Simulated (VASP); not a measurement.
# LaBeO3 (Pm-3m) in VASP: a series of runs

The runs below take LaBeO3 through single point, with PBEsol.

Program: VASP 6.6.1. These are calculated values, not measurements. Logs are shortened: lines on timing, memory, paths and dates and some standing lists are left out, and cuts for length are marked.

### 1 The cell of the first run

The structure is cubic, space group Pm-3m (No. 221). Conventional cell: a = 3.708 Å, b = 3.708 Å, c = 3.708 Å, α = 90.00°, β = 90.00°, γ = 90.00°. La (site symmetry m-3m) has 12 O at 2.62 Å and 8 Be at 3.21 Å within 3.5 Å. Within 2.5 Å of Be (site symmetry m-3m) lie 6 O at 1.85 Å. O (site symmetry 4/mmm) has 2 Be at 1.85 Å within 2.5 Å.

### 2 Single point, PBEsol

File INCAR:

```
PREC     = Accurate       # precision mode
ENCUT    = 520            # plane-wave cutoff, eV
EDIFF    = 1E-7           # SCF threshold, eV
ISMEAR   = 0              # smearing method
SIGMA    = 0.1            # smearing width, eV
LREAL    = F              # projectors in reciprocal space
LASPH    = T              # aspherical terms in the spheres
NELM     = 80             # most SCF steps
ALGO     = Normal         # electronic algorithm
ISIF     = 2              # what is computed and relaxed
LWAVE    = F              # write WAVECAR
LCHARG   = F              # write CHGCAR
GGA      = PS             # functional
NBANDS   = 24             # bands
```

File KPOINTS:

```
regular mesh
0
Gamma
  6 6 6
```

File POSCAR:

```
LaBeO3
1.0
    3.7075970000      0.0000000000      0.0000000000
    0.0000000000      3.7075970000      0.0000000000
    0.0000000000      0.0000000000      3.7075970000
La Be O
1 1 3
Direct
    0.0000000000      0.0000000000      0.0000000000
    0.5000000000      0.5000000000      0.5000000000
    0.5000000000      0.5000000000      0.0000000000
    0.5000000000      0.0000000000      0.5000000000
    0.0000000000      0.5000000000      0.5000000000
```

Potentials or basis: VASP PAW PBE potentials, release 64 (La, Be, O).

Started as:

```
$ cat potpaw_PBE.64/La/POTCAR potpaw_PBE.64/Be/POTCAR potpaw_PBE.64/O/POTCAR > POTCAR
$ mpirun -np 1 vasp_std > vasp.out
```

OUTCAR:

```text
PREC = Accurate
   ENCUT = 520
   EDIFF = 1E-7
   ISMEAR = 0
   LREAL = F
   LASPH = T
   NELM = 80
   ISIF = 2
   GGA = PS

 ion  position               nearest neighbor table
   1  0.000  0.000  0.000-   3 2.62   4 2.62   5 2.62   4 2.62   5 2.62   3 2.62   5 2.62   5 2.62
                             3 2.62   4 2.62   4 2.62   3 2.62
   2  0.500  0.500  0.500-   3 1.85   4 1.85   5 1.85   3 1.85   4 1.85   5 1.85
   3  0.500  0.500  0.000-   2 1.85   2 1.85   1 2.62   1 2.62   1 2.62   1 2.62
   4  0.500  0.000  0.500-   2 1.85   2 1.85   1 2.62   1 2.62   1 2.62   1 2.62
   5  0.000  0.500  0.500-   2 1.85   2 1.85   1 2.62   1 2.62   1 2.62   1 2.62

  LATTYP: Found a simple cubic cell.
 ALAT       =     3.7075970000

  Lattice vectors:

 A1 = (   3.7075970000,   0.0000000000,   0.0000000000)
 A2 = (   0.0000000000,   3.7075970000,   0.0000000000)
 A3 = (   0.0000000000,   0.0000000000,   3.7075970000)

Analysis of symmetry for initial positions (statically):
=====================================================================
 Subroutine PRICEL returns:
 Original cell was already a primitive cell.

 Routine SETGRP: Setting up the symmetry group for a
 simple cubic supercell.

 Subroutine GETGRP returns: Found 48 space group operations
 (whereof 48 operations were pure point group operations)
 out of a pool of 48 trial point group operations.

The static configuration has the point symmetry O_h .

Analysis of symmetry for dynamics (positions and initial velocities):
=====================================================================
 Subroutine PRICEL returns:
 Original cell was already a primitive cell.

 Routine SETGRP: Setting up the symmetry group for a
 simple cubic supercell.

 Subroutine GETGRP returns: Found 48 space group operations
 (whereof 48 operations were pure point group operations)
 out of a pool of 48 trial point group operations.

The dynamic configuration has the point symmetry O_h .

 Subroutine INISYM returns: Found 48 space group operations
 (whereof 48 operations are pure point group operations),
 and found     1 'primitive' translations

----------------------------------------------------------------------------------------

                                     Primitive cell

  volume of cell :      50.9656

[... 88 lines left out ...]
   NELM   =     80;   NELMIN=  2; NELMDL= -5     # of ELM steps
   EDIFF  = 0.1E-06   stopping-criterion for ELM
   LREAL  =      F    real-space projection
   EDIFFG = 0.1E-05   stopping-criterion for IOM
   NSW    =      0    number of steps for IOM
   IBRION =     -1    ionic relax: 0-MD 1-quasi-New 2-CG
   NFREE  =      0    steps in history (QN), initial steepest desc. (CG)
   ISIF   =      2    stress and relaxation
   ISYM   =      2    0-nonsym 1-usesym 2-fastsym
   POTIM  = 0.5000    time-step for ionic-motion
   TEBEG  =    0.0;   TEEND  =   0.0 temperature during run
   PSTRESS=    0.0 pullay stress
   NELECT =      31.0000    total number of electrons
   NUPDOWN=      -1.0000    fix difference up-down
   EMIN   =  10.00;   EMAX   =-10.00  energy-range for DOS
   EFERMI =   0.00;   METHOD = LEGACY
   ISMEAR =     0;   SIGMA  =   0.10  broadening in eV -4-tet -1-fermi 0-gaus
   EFERMI_NEDOS =   21; number of points for ismear=-14 and -15
   IALGO  =     38    algorithm
   IMIX   =      4    mixing-type and parameters
     AMIX     =   0.40;   BMIX     =  1.00
     AMIX_MAG =   1.60;   BMIX_MAG =  1.00
  volume/ion in A,a.u.               =      10.19        68.79
  Fermi-wavevector in a.u.,A,eV,Ry     =   1.387084  2.621209 26.177650  1.924003
  Thomas-Fermi vector in A             =   2.511339
   LORBIT       =      0    0 simple, 1 ext, 2 COOP (PROOUT), +10 PAW based schemes
   GGA     = PS    functional components
   LHFCALC =     F    Hartree Fock is set to
   AEXX    =    0.0000 exact exchange contribution
   IVDW    =     0    specifies the selected vdW correction
   LEPSILON=     F    determine dielectric tensor
   LRPA    =     F    only Hartree local field effects (RPA)
 non-spin polarized calculation
 Gauss-broadening in eV      SIGMA  =   0.10
  energy-cutoff  :      520.00
  volume of cell :       50.97
 maximum number of plane-waves:      1406
 NGX is ok and might be reduce to    28
   NGX = 13   NGY = 13   NGZ = 13

 number of electron      30.9999983 magnetization

 Free energy of the ion-electron system (eV)
  ---------------------------------------------------
  ext. energy  EPLUGINS =         0.00000000
  ---------------------------------------------------
  free energy    TOTEN  =       -37.93877287 eV

  energy without entropy =      -37.91954160  energy(sigma->0) =      -37.92915724

 E-fermi :   6.8335     XC(G=0): -11.9792

 val. band max:        6.8175346215   @ k =   0.3333   0.1667   0.0000
 cond. band min:       6.9041505574   @ k =   0.1667   0.0000   0.0000
 fundamental gap:      0.0866159359
 Fermi energy:         6.8334782347

 k-point     1 :       0.0000    0.0000    0.0000
  band No.  band energies     occupation
      1     -23.0920      2.00000
      2     -10.8436      2.00000
      3      -8.7633      2.00000
      4      -8.7633      2.00000
      5      -6.6508      2.00000
      6      -6.6508      2.00000
[... 529 lines left out ...]
     23      12.5492      0.00000
     24      13.2252      0.00000

------------------------ aborting loop because EDIFF is reached ----------------------------------------

  FORCE on cell =-STRESS in cart. coord.  units (eV):
  Direction    XX          YY          ZZ          XY          YZ          ZX
  --------------------------------------------------------------------------------------
  -------------------------------------------------------------------------------------
  Total       -2.3679494     -2.3679494     -2.3679494      0.0000000      0.0000000      0.0000000
  in kB      -74.4398415    -74.4398415    -74.4398415      0.0000000      0.0000000      0.0000000
  external PRESSURE =     -74.4398415 kB  Pullay stress =       0.0000000 kB

 VOLUME and BASIS-vectors are now :
 -----------------------------------------------------------------------------
  energy-cutoff  :      520.00
  volume of cell :       50.97
      direct lattice vectors                 reciprocal lattice vectors
     3.707597000  0.000000000  0.000000000     0.269716477  0.000000000  0.000000000
     0.000000000  3.707597000  0.000000000     0.000000000  0.269716477  0.000000000
     0.000000000  0.000000000  3.707597000     0.000000000  0.000000000  0.269716477

 POSITION                                       TOTAL-FORCE (eV/Angst)
 -----------------------------------------------------------------------------------
      0.00000      0.00000      0.00000         0.000000      0.000000      0.000000
      1.85380      1.85380      1.85380         0.000000      0.000000      0.000000
      1.85380      1.85380      0.00000         0.000000      0.000000      0.000000
      1.85380      0.00000      1.85380         0.000000      0.000000      0.000000
      0.00000      1.85380      1.85380         0.000000      0.000000      0.000000
 -----------------------------------------------------------------------------------
    total drift:                                0.000000      0.000000      0.000000

  FREE ENERGIE OF THE ION-ELECTRON SYSTEM (eV)
  ---------------------------------------------------
  free  energy   TOTEN  =       -37.9387728678 eV

  energy  without entropy=      -37.9195416028  energy(sigma->0) =      -37.92915724
```

OSZICAR:

```text
N       E                     dE             d eps       ncg     rms          rms(c)
DAV:   1     0.256306242903E+03    0.25631E+03   -0.13621E+04  1144   0.195E+03
DAV:   2     0.204986957591E+01   -0.25426E+03   -0.20682E+03  1152   0.328E+02
DAV:   3    -0.378340839794E+02   -0.39884E+02   -0.38536E+02  1448   0.137E+02
DAV:   4    -0.397834786443E+02   -0.19494E+01   -0.18895E+01  1656   0.294E+01
DAV:   5    -0.398299170682E+02   -0.46438E-01   -0.46365E-01  1240   0.398E+00    0.853E+00
DAV:   6    -0.379518414504E+02    0.18781E+01   -0.10779E+01  1512   0.191E+01    0.375E+00
DAV:   7    -0.379464823040E+02    0.53591E-02   -0.42426E-01  1408   0.464E+00    0.200E+00
DAV:   8    -0.379378310518E+02    0.86513E-02   -0.56602E-02  1448   0.213E+00    0.313E-01
DAV:   9    -0.379380330017E+02   -0.20195E-03   -0.68960E-03  1592   0.552E-01    0.135E-01
DAV:  10    -0.379386848651E+02   -0.65186E-03   -0.24625E-03  1240   0.295E-01    0.318E-02
DAV:  11    -0.379387192852E+02   -0.34420E-04   -0.33668E-04  1808   0.106E-01    0.322E-02
DAV:  12    -0.379387670424E+02   -0.47757E-04   -0.19346E-04  1248   0.734E-02    0.795E-03
DAV:  13    -0.379387724400E+02   -0.53976E-05   -0.37409E-05  1800   0.260E-02    0.623E-03
DAV:  14    -0.379387728156E+02   -0.37558E-06   -0.43732E-06  1336   0.137E-02    0.103E-03
DAV:  15    -0.379387728678E+02   -0.52241E-07   -0.63294E-07  1696   0.445E-03
   1 F= -.37938773E+02 E0= -.37929157E+02  d E =-.192313E-01
```

stdout:

```text
POSCAR found type information on POSCAR LaBeO
 POSCAR found :  3 types and       5 ions
 scaLAPACK will be used
 -----------------------------------------------------------------------------
|                                                                             |
|                                                                             |
|     You enforced a specific xc type in the INCAR file but a different       |
|     I HOPE YOU KNOW WHAT YOU ARE DOING!                                     |
|                                                                             |
 -----------------------------------------------------------------------------

 LDA part: xc-table for (Slater+PW92), standard interpolation
 POSCAR, INCAR and KPOINTS ok, starting setup
 FFT: planning ... GRIDC
 FFT: planning ... GRID_SOFT
 FFT: planning ... GRID
 WAVECAR not read
 entering main loop
```

Run time: 38 s. Hardware: 1 thread of Intel Xeon Platinum 8375C at 2.90GHz (Ice Lake), shared host; peak memory 0.18 GiB.

Results:

- Free energy: -37.9388 eV
- Pressure: -7.4 GPa
- Band gap on the k mesh: zero (an odd number of electrons rules out a gap without spin polarisation)

Caveat: the cell stands under tension; the PAW data sets were made with another functional, which shifts forces and pressure a little; spin-orbit coupling is left out, which moves the levels of the heavy elements; an odd number of electrons without spin polarisation forces a metal; a magnetic or distorted state may lie lower.

### 3 Single point, PBEsol

File INCAR:

```
SYSTEM = LaBeO3
ALGO = Normal
EDIFF = 1E-6
ENCUT = 520
GGA = PS
ISIF = 2
ISMEAR = 0
LASPH = .True.
LCHARG = .True.
LELF = .True.
LREAL = .False.
LVHAR = .True.
LWAVE = .False.
NBANDS = 24
NELM = 100
PREC = Accurate
SIGMA = 0.1
```

File KPOINTS:

```
k-points
0
Gamma
  6 6 6
  0 0 0
```

POSCAR is that of step 2.

Potentials or basis: VASP PAW PBE potentials, release 64 (La, Be, O).

Started as:

```
$ cat potpaw_PBE.64/La/POTCAR potpaw_PBE.64/Be/POTCAR potpaw_PBE.64/O/POTCAR > POTCAR
$ mpirun -np 1 vasp_std > vasp.out
```

Wall time 33 s (1 thread of Intel Xeon Platinum 8375C at 2.90GHz (Ice Lake), shared host); peak memory 0.18 GiB.

The run converged. Its results:

- Free energy: -37.9388 eV
- Pressure: -7.4 GPa
- Band gap on the k mesh: zero (an odd number of electrons rules out a gap without spin polarisation)

Levels at points of the mesh, in eV from the Fermi level:
```
           k point  band 12  band 13  band 14  band 15  band 16  band 17  band 18  band 19
(0.00, 0.00, 0.00)    -1.34    -1.34     0.27     0.27     0.27     3.84     3.84     5.29
(0.50, 0.00, 0.00)    -2.25    -1.36    -1.36    -0.80    -0.80     4.92     5.14     5.30
(0.50, 0.50, 0.00)    -2.55    -1.04    -1.04    -0.19     0.12     4.93     4.93     5.32
(0.50, 0.50, 0.50)    -0.16    -0.16     0.14     0.14     0.14     5.11     5.11     5.11
```

Caveat: the cell stands under tension; the PAW data sets were made with another functional, which shifts forces and pressure a little; spin-orbit coupling is left out, which moves the levels of the heavy elements; an odd number of electrons without spin polarisation forces a metal; a magnetic or distorted state may lie lower.
